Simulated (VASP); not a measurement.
# Sb2Au (Fm-3m) in VASP: further runs

The runs below take Sb2Au through single point, with r2SCAN.

Program: VASP 6.6.1. These are calculated values, not measurements. Logs are shortened: lines on timing, memory, paths and dates and some standing lists are left out, and cuts for length are marked.

### 1 The cell of the first run

It takes space group Fm-3m (No. 225, cubic). The conventional cell has a = 6.838 Å, b = 6.838 Å, c = 6.838 Å, α = 90.00°, β = 90.00°, γ = 90.00°. Sb (site symmetry -43m) has 4 Au at 2.96 Å and 6 Sb at 3.42 Å within 3.9 Å. Within 3.9 Å of Au (site symmetry m-3m) lie 8 Sb at 2.96 Å.

### 2 Single point, r2SCAN

POSCAR

```
Sb2Au
1.0
    0.0000000000      3.4188119309      3.4188119309
    3.4188119309      0.0000000000      3.4188119309
    3.4188119309      3.4188119309      0.0000000000
Sb Au
2 1
Direct
    0.2500000000      0.2500000000      0.2500000000
    0.7500000000      0.7500000000      0.7500000000
    0.0000000000      0.0000000000      0.0000000000
```

INCAR.step1

```
SYSTEM = Sb2Au
PREC = Accurate
ENCUT = 520
ISMEAR = -1
SIGMA = 0.1
LREAL = .False.
LASPH = .True.
NELM = 100
NBANDS = 18
GGA = PE
ALGO = Normal
EDIFF = 1E-4
LWAVE = .True.
LCHARG = .False.
```

INCAR.step2

```
SYSTEM = Sb2Au
PREC = Accurate
ENCUT = 520
EDIFF = 1E-6
ISMEAR = -1
SIGMA = 0.1
LREAL = .False.
LASPH = .True.
NELM = 100
ALGO = Normal
ISIF = 2
LWAVE = .False.
LCHARG = .True.
METAGGA = R2SCAN
LMIXTAU = .True.
LELF = .True.
LVHAR = .True.
NBANDS = 18
ISTART = 1
```

KPOINTS

```
Automatic mesh
0
Gamma
  8 8 8
  0 0 0
```

Potentials or basis: VASP PAW PBE potentials, release 64 (Sb, Au).

On the command line:

```bash
cat potpaw_PBE.64/Sb/POTCAR potpaw_PBE.64/Au/POTCAR > POTCAR
cp INCAR.step1 INCAR
mpirun -np 1 vasp_std > vasp.out
cp INCAR.step2 INCAR
mpirun -np 1 vasp_std > vasp.out
```

OUTCAR:

```text
SYSTEM = Sb2Au
   PREC = Accurate
   ENCUT = 520
   EDIFF = 1E-6
   ISMEAR = -1
   LREAL = .False.
   LASPH = .True.
   NELM = 100
   ISIF = 2
   METAGGA = R2SCAN
   ISTART = 1

 ion  position               nearest neighbor table
   1  0.250  0.250  0.250-   3 2.96   3 2.96   3 2.96   3 2.96   2 3.42   2 3.42   2 3.42   2 3.42
                             2 3.42   2 3.42
   2  0.750  0.750  0.750-   3 2.96   3 2.96   3 2.96   3 2.96   1 3.42   1 3.42   1 3.42   1 3.42
                             1 3.42   1 3.42
   3  0.000  0.000  0.000-   2 2.96   2 2.96   2 2.96   1 2.96   2 2.96   1 2.96   1 2.96   1 2.96

  LATTYP: Found a face centered cubic cell.
 ALAT       =     6.8376238618

  Lattice vectors:

 A1 = (   0.0000000000,   3.4188119309,   3.4188119309)
 A2 = (   3.4188119309,   0.0000000000,   3.4188119309)
 A3 = (   3.4188119309,   3.4188119309,   0.0000000000)

Analysis of symmetry for initial positions (statically):
=====================================================================
 Subroutine PRICEL returns:
 Original cell was already a primitive cell.

 Routine SETGRP: Setting up the symmetry group for a
 face centered cubic supercell.

 Subroutine GETGRP returns: Found 48 space group operations
 (whereof 48 operations were pure point group operations)
 out of a pool of 48 trial point group operations.

The static configuration has the point symmetry O_h .

Analysis of symmetry for dynamics (positions and initial velocities):
=====================================================================
 Subroutine PRICEL returns:
 Original cell was already a primitive cell.

 Routine SETGRP: Setting up the symmetry group for a
 face centered cubic supercell.

 Subroutine GETGRP returns: Found 48 space group operations
 (whereof 48 operations were pure point group operations)
 out of a pool of 48 trial point group operations.

The dynamic configuration has the point symmetry O_h .

 Subroutine INISYM returns: Found 48 space group operations
 (whereof 48 operations are pure point group operations),
 and found     1 'primitive' translations

----------------------------------------------------------------------------------------

                                     Primitive cell

  volume of cell :      79.9200

  direct lattice vectors                    reciprocal lattice vectors
     0.000000000  3.418811931  3.418811931    -0.146249636  0.146249636  0.146249636
     3.418811931  0.000000000  3.418811931     0.146249636 -0.146249636  0.146249636
     3.418811931  3.418811931  0.000000000     0.146249636  0.146249636 -0.146249636

  length of vectors
     4.834930200  4.834930200  4.834930200     0.253311800  0.253311800  0.253311800

  position of ions in fractional coordinates (direct lattice)
     0.250000000  0.250000000  0.250000000
     0.750000000  0.750000000  0.750000000
     0.000000000  0.000000000  0.000000000

  ion indices of the primitive-cell ions
   primitive index   ion index
                 1           1
                 2           2
                 3           3

----------------------------------------------------------------------------------------

 KPOINTS: Automatic mesh

Automatic generation of k-mesh.
 Grid dimensions read from file:
 generate k-points for:    8    8    8

 Generating k-lattice:

  Cartesian coordinates                     Fractional coordinates (reciprocal lattice)
    -0.018281204  0.018281204  0.018281204     0.125000000  0.000000000  0.000000000
     0.018281204 -0.018281204  0.018281204     0.000000000  0.125000000  0.000000000
     0.018281204  0.018281204 -0.018281204     0.000000000  0.000000000  0.125000000

  Length of vectors
     0.031663975  0.031663975  0.031663975

  Shift w.r.t. Gamma in fractional coordinates (k-lattice)
     0.000000000  0.000000000  0.000000000

 Subroutine IBZKPT returns following result:
 ===========================================

 Found     29 irreducible k-points:

 Following reciprocal coordinates:
            Coordinates               Weight
  0.000000  0.000000  0.000000      1.000000
  0.125000  0.000000  0.000000      8.000000
  0.250000  0.000000  0.000000      8.000000
  0.375000  0.000000  0.000000      8.000000
  0.500000  0.000000  0.000000      4.000000
  0.125000  0.125000  0.000000      6.000000
[... 16 lines left out ...]
  0.500000  0.250000  0.125000     48.000000
 -0.375000  0.250000  0.125000     24.000000
 [... further k-points ...]
   k-points           NKPTS =     29   k-points in BZ     NKDIM =     29   number of bands    NBANDS=     18
   number of dos      NEDOS =    301   number of ions     NIONS =      3
   total plane-waves  NPLWV =  46656
   dimension x,y,z NGX =    36 NGY =   36 NGZ =   36
   dimension x,y,z NGXF=    72 NGYF=   72 NGZF=   72
   ions per type =               2   1
   NGX,Y,Z   is equivalent  to a cutoff of  12.38, 12.38, 12.38 a.u.
   NGXF,Y,Z  is equivalent  to a cutoff of  24.76, 24.76, 24.76 a.u.
 SYSTEM =  Sb2Au
   PREC   = accura    normal or accurate (medium, high low for compatibility)
   ISTART =      1    job   : 0-new  1-cont  2-samecut
   ICHARG =      0    charge: 1-file 2-atom 10-const
   ISPIN  =      1    spin polarized calculation?
   LNONCOLLINEAR =      F non collinear calculations
   LSORBIT =      F    spin-orbit coupling
   LASPH  =      T    aspherical Exc in radial PAW
   ENCUT  =  520.0 eV  38.22 Ry    6.18 a.u.   8.99  8.99  8.99*2*pi/ulx,y,z
   NELM   =    100;   NELMIN=  2; NELMDL=  0     # of ELM steps
   EDIFF  = 0.1E-05   stopping-criterion for ELM
   LREAL  =      F    real-space projection
   EDIFFG = 0.1E-04   stopping-criterion for IOM
   NSW    =      0    number of steps for IOM
   IBRION =     -1    ionic relax: 0-MD 1-quasi-New 2-CG
   NFREE  =      0    steps in history (QN), initial steepest desc. (CG)
   ISIF   =      2    stress and relaxation
   ISYM   =      2    0-nonsym 1-usesym 2-fastsym
   POTIM  = 0.5000    time-step for ionic-motion
   TEBEG  =    0.0;   TEEND  =   0.0 temperature during run
   PSTRESS=    0.0 pullay stress
   NELECT =      21.0000    total number of electrons
   NUPDOWN=      -1.0000    fix difference up-down
   EMIN   =  10.00;   EMAX   =-10.00  energy-range for DOS
   EFERMI =   0.00;   METHOD = LEGACY
   ISMEAR =    -1;   SIGMA  =   0.10  broadening in eV -4-tet -1-fermi 0-gaus
   EFERMI_NEDOS =   21; number of points for ismear=-14 and -15
   IALGO  =     38    algorithm
   IMIX   =      4    mixing-type and parameters
     AMIX     =   0.40;   BMIX     =  1.00
     AMIX_MAG =   1.60;   BMIX_MAG =  1.00
  volume/ion in A,a.u.               =      26.64       179.78
  Fermi-wavevector in a.u.,A,eV,Ry     =   1.048567  1.981504 14.959498  1.099492
  Thomas-Fermi vector in A             =   2.183494
   LORBIT       =      0    0 simple, 1 ext, 2 COOP (PROOUT), +10 PAW based schemes
   METAGGA = R2SCAN    functional components
   LHFCALC =     F    Hartree Fock is set to
   AEXX    =    0.0000 exact exchange contribution
   IVDW    =     0    specifies the selected vdW correction
   LEPSILON=     F    determine dielectric tensor
   LRPA    =     F    only Hartree local field effects (RPA)
 non-spin polarized calculation
  energy-cutoff  :      520.00
  volume of cell :       79.92
 maximum number of plane-waves:      2180
   NGX = 17   NGY = 17   NGZ = 17

 number of electron      21.0000001 magnetization

 Free energy of the ion-electron system (eV)
  ---------------------------------------------------
  ext. energy  EPLUGINS =         0.00000000
  ---------------------------------------------------
  free energy    TOTEN  =      -101.56824065 eV

  energy without entropy =     -101.53194267  energy(sigma->0) =     -101.55009166

 E-fermi :   7.6151     XC(G=0): -10.6991

 val. band max:        7.6053287204   @ k =   0.1250   0.1250   0.0000
 cond. band min:       7.6173149052   @ k =   0.3750   0.1250   0.0000
 fundamental gap:      0.0119861849
 Fermi energy:         7.6151066249

 k-point     1 :       0.0000    0.0000    0.0000
  band No.  band energies     occupation
      1      -5.2796      2.00000
      2       0.5203      2.00000
      3       1.2091      2.00000
      4       1.2091      2.00000
      5       1.2091      2.00000
      6       2.4380      2.00000
[... 10 lines left out ...]
     17      10.6006      0.00000
     18      13.9315      0.00000

 k-point     2 :       0.1250    0.0000    0.0000
  band No.  band energies     occupation
      1      -5.1296      2.00000
      2      -0.2576      2.00000
      3       1.2667      2.00000
      4       1.2667      2.00000
      5       2.0165      2.00000
      6       2.4203      2.00000
[... 10 lines left out ...]
     17      11.6156      0.00000
     18      14.6354      0.00000

 k-point     3 :       0.2500    0.0000    0.0000
  band No.  band energies     occupation
      1      -4.6930      2.00000
      2      -1.2148      2.00000
      3       1.4061      2.00000
      4       1.4061      2.00000
      5       2.3990      2.00000
      6       2.3990      2.00000
[... 10 lines left out ...]
     17      14.1596      0.00000
     18      16.0454      0.00000

 k-point     4 :       0.3750    0.0000    0.0000
  band No.  band energies     occupation
      1      -4.0217      2.00000
      2      -2.1286      2.00000
      3       1.5342      2.00000
      4       1.5342      2.00000
      5       2.4313      2.00000
      6       2.4313      2.00000
[... 375 lines left out ...]
      4       1.5701      2.00000
      5       2.1485      2.00000
      6       2.4848      2.00000
[... 10 lines left out ...]
     17      14.0965      0.00000
     18      15.7254      0.00000

 k-point    23 :       0.5000    0.2500    0.1250
  band No.  band energies     occupation
      1      -3.6866      2.00000
      2      -2.1717      2.00000
      3       1.5055      2.00000
      4       1.7185      2.00000
      5       1.9382      2.00000
      6       2.3313      2.00000
[... 10 lines left out ...]
     17      15.1698      0.00000
     18      15.7579      0.00000

 k-point    24 :      -0.3750    0.2500    0.1250
  band No.  band energies     occupation
      1      -3.0902      2.00000
      2      -2.7332      2.00000
      3       1.5211      2.00000
      4       1.5575      2.00000
      5       1.8100      2.00000
      6       2.4125      2.00000
[... 10 lines left out ...]
     17      15.3205      0.00000
     18      16.7609      0.00000

 [... further k-points ...]

------------------------ aborting loop because EDIFF is reached ----------------------------------------

  FORCE on cell =-STRESS in cart. coord.  units (eV):
  Direction    XX          YY          ZZ          XY          YZ          ZX
  --------------------------------------------------------------------------------------
  -------------------------------------------------------------------------------------
  Total       -0.0827242     -0.0827242     -0.0827242     -0.0000000      0.0000000     -0.0000000
  in kB       -1.6583933     -1.6583933     -1.6583933     -0.0000000      0.0000000     -0.0000000
  external PRESSURE =      -1.6583933 kB  Pullay stress =       0.0000000 kB

 VOLUME and BASIS-vectors are now :
 -----------------------------------------------------------------------------
  energy-cutoff  :      520.00
  volume of cell :       79.92
      direct lattice vectors                 reciprocal lattice vectors
     0.000000000  3.418811931  3.418811931    -0.146249636  0.146249636  0.146249636
     3.418811931  0.000000000  3.418811931     0.146249636 -0.146249636  0.146249636
     3.418811931  3.418811931  0.000000000     0.146249636  0.146249636 -0.146249636

 POSITION                                       TOTAL-FORCE (eV/Angst)
 -----------------------------------------------------------------------------------
      1.70941      1.70941      1.70941         0.000000      0.000000      0.000000
      5.12822      5.12822      5.12822        -0.000000     -0.000000     -0.000000
      0.00000      0.00000      0.00000         0.000000      0.000000     -0.000000
 -----------------------------------------------------------------------------------
    total drift:                               -0.000000      0.000000      0.000000

  FREE ENERGIE OF THE ION-ELECTRON SYSTEM (eV)
  ---------------------------------------------------
  free  energy   TOTEN  =      -101.5682406539 eV

  energy  without entropy=     -101.5319426666  energy(sigma->0) =     -101.55009166
```

Wall time 84 s (1 thread of Intel Xeon 6975P-C (Granite Rapids), shared host); peak memory 0.24 GiB.

What came out:

- Free energy: -101.5682 eV
- Pressure: -0.2 GPa
- Band gap on the k mesh: zero (an odd number of electrons rules out a gap without spin polarisation)

Levels at points of the mesh, in eV from the Fermi level:
```
           k point  band 6  band 7  band 8  band 9  band 10  band 11  band 12  band 13  band 14  band 15
(0.00, 0.00, 0.00)   -5.18   -5.18   -0.35   -0.35    -0.35     0.60     0.60     0.60     1.44     2.99
(0.50, 0.00, 0.00)   -5.14   -5.14   -2.49   -2.24    -2.24    -1.37     0.20     0.20     4.66     6.40
(0.50, 0.50, 0.00)   -5.07   -5.01   -4.42   -4.42    -3.74     0.63     3.51     3.51     3.78     7.00
```

Caveat: the PAW data sets were made with another functional, which shifts forces and pressure a little; spin-orbit coupling is left out, which moves the levels of the heavy elements.

### 3 Single point, r2SCAN

This run uses another cell than the first one, of 25.04 Å³/atom.

POSCAR

```
Sb2Au
1.0
    0.0000000000      3.3490206800      3.3490206800
    3.3490206800      0.0000000000      3.3490206800
    3.3490206800      3.3490206800      0.0000000000
Sb Au
2 1
Direct
    0.2500000000      0.2500000000      0.2500000000
    0.7500000000      0.7500000000      0.7500000000
    0.0000000000      0.0000000000      0.0000000000
```

INCAR.step1

```
SYSTEM = Sb2Au
ALGO = Normal ; EDIFF = 1E-4
ENCUT = 520 ; GGA = PE
ISMEAR = -1 ; LASPH = .True.
LCHARG = .False. ; LREAL = .False.
LWAVE = .True. ; NBANDS = 18
NELM = 100 ; PREC = Accurate
SIGMA = 0.1
```

INCAR.step2

```
SYSTEM = Sb2Au
ALGO = Normal ; EDIFF = 1E-7
ENCUT = 520 ; ISIF = 2
ISMEAR = -1 ; ISTART = 1
LASPH = .True. ; LCHARG = .True.
LELF = .True. ; LMIXTAU = .True.
LREAL = .False. ; LVHAR = .True.
LWAVE = .False. ; METAGGA = R2SCAN
NBANDS = 18 ; NELM = 100
PREC = Accurate ; SIGMA = 0.1
```

KPOINTS

```
k-points
0
Gamma
  9 9 9
  0 0 0
```

Potentials or basis: VASP PAW PBE potentials, release 64 (Sb, Au).

On the command line:

```bash
cat potpaw_PBE.64/Sb/POTCAR potpaw_PBE.64/Au/POTCAR > POTCAR
cp INCAR.step1 INCAR
mpirun -np 1 vasp_std > vasp.out
cp INCAR.step2 INCAR
mpirun -np 1 vasp_std > vasp.out
```

It took 1.9 min on 1 thread of Intel Xeon 6975P-C (Granite Rapids), shared host; peak memory 0.24 GiB.

Results (log left out):

```yaml
Free_energy: -101.4892 eV
Pressure: 5.5 GPa
Band_gap_on_the_k_mesh: zero (an odd number of electrons rules out a gap without spin polarisation)
```

Levels at points of the mesh, in eV from the Fermi level:
```csv
k point,band 8,band 9,band 10,band 11,band 12,band 13
"(0.00, 0.00, 0.00)",-0.31,-0.31,-0.31,0.59,0.59,0.59
```

Caveat: the cell stands under pressure; the PAW data sets were made with another functional, which shifts forces and pressure a little; spin-orbit coupling is left out, which moves the levels of the heavy elements.

The gap in the log of VASP goes by the Fermi energy; the results here count the filled bands.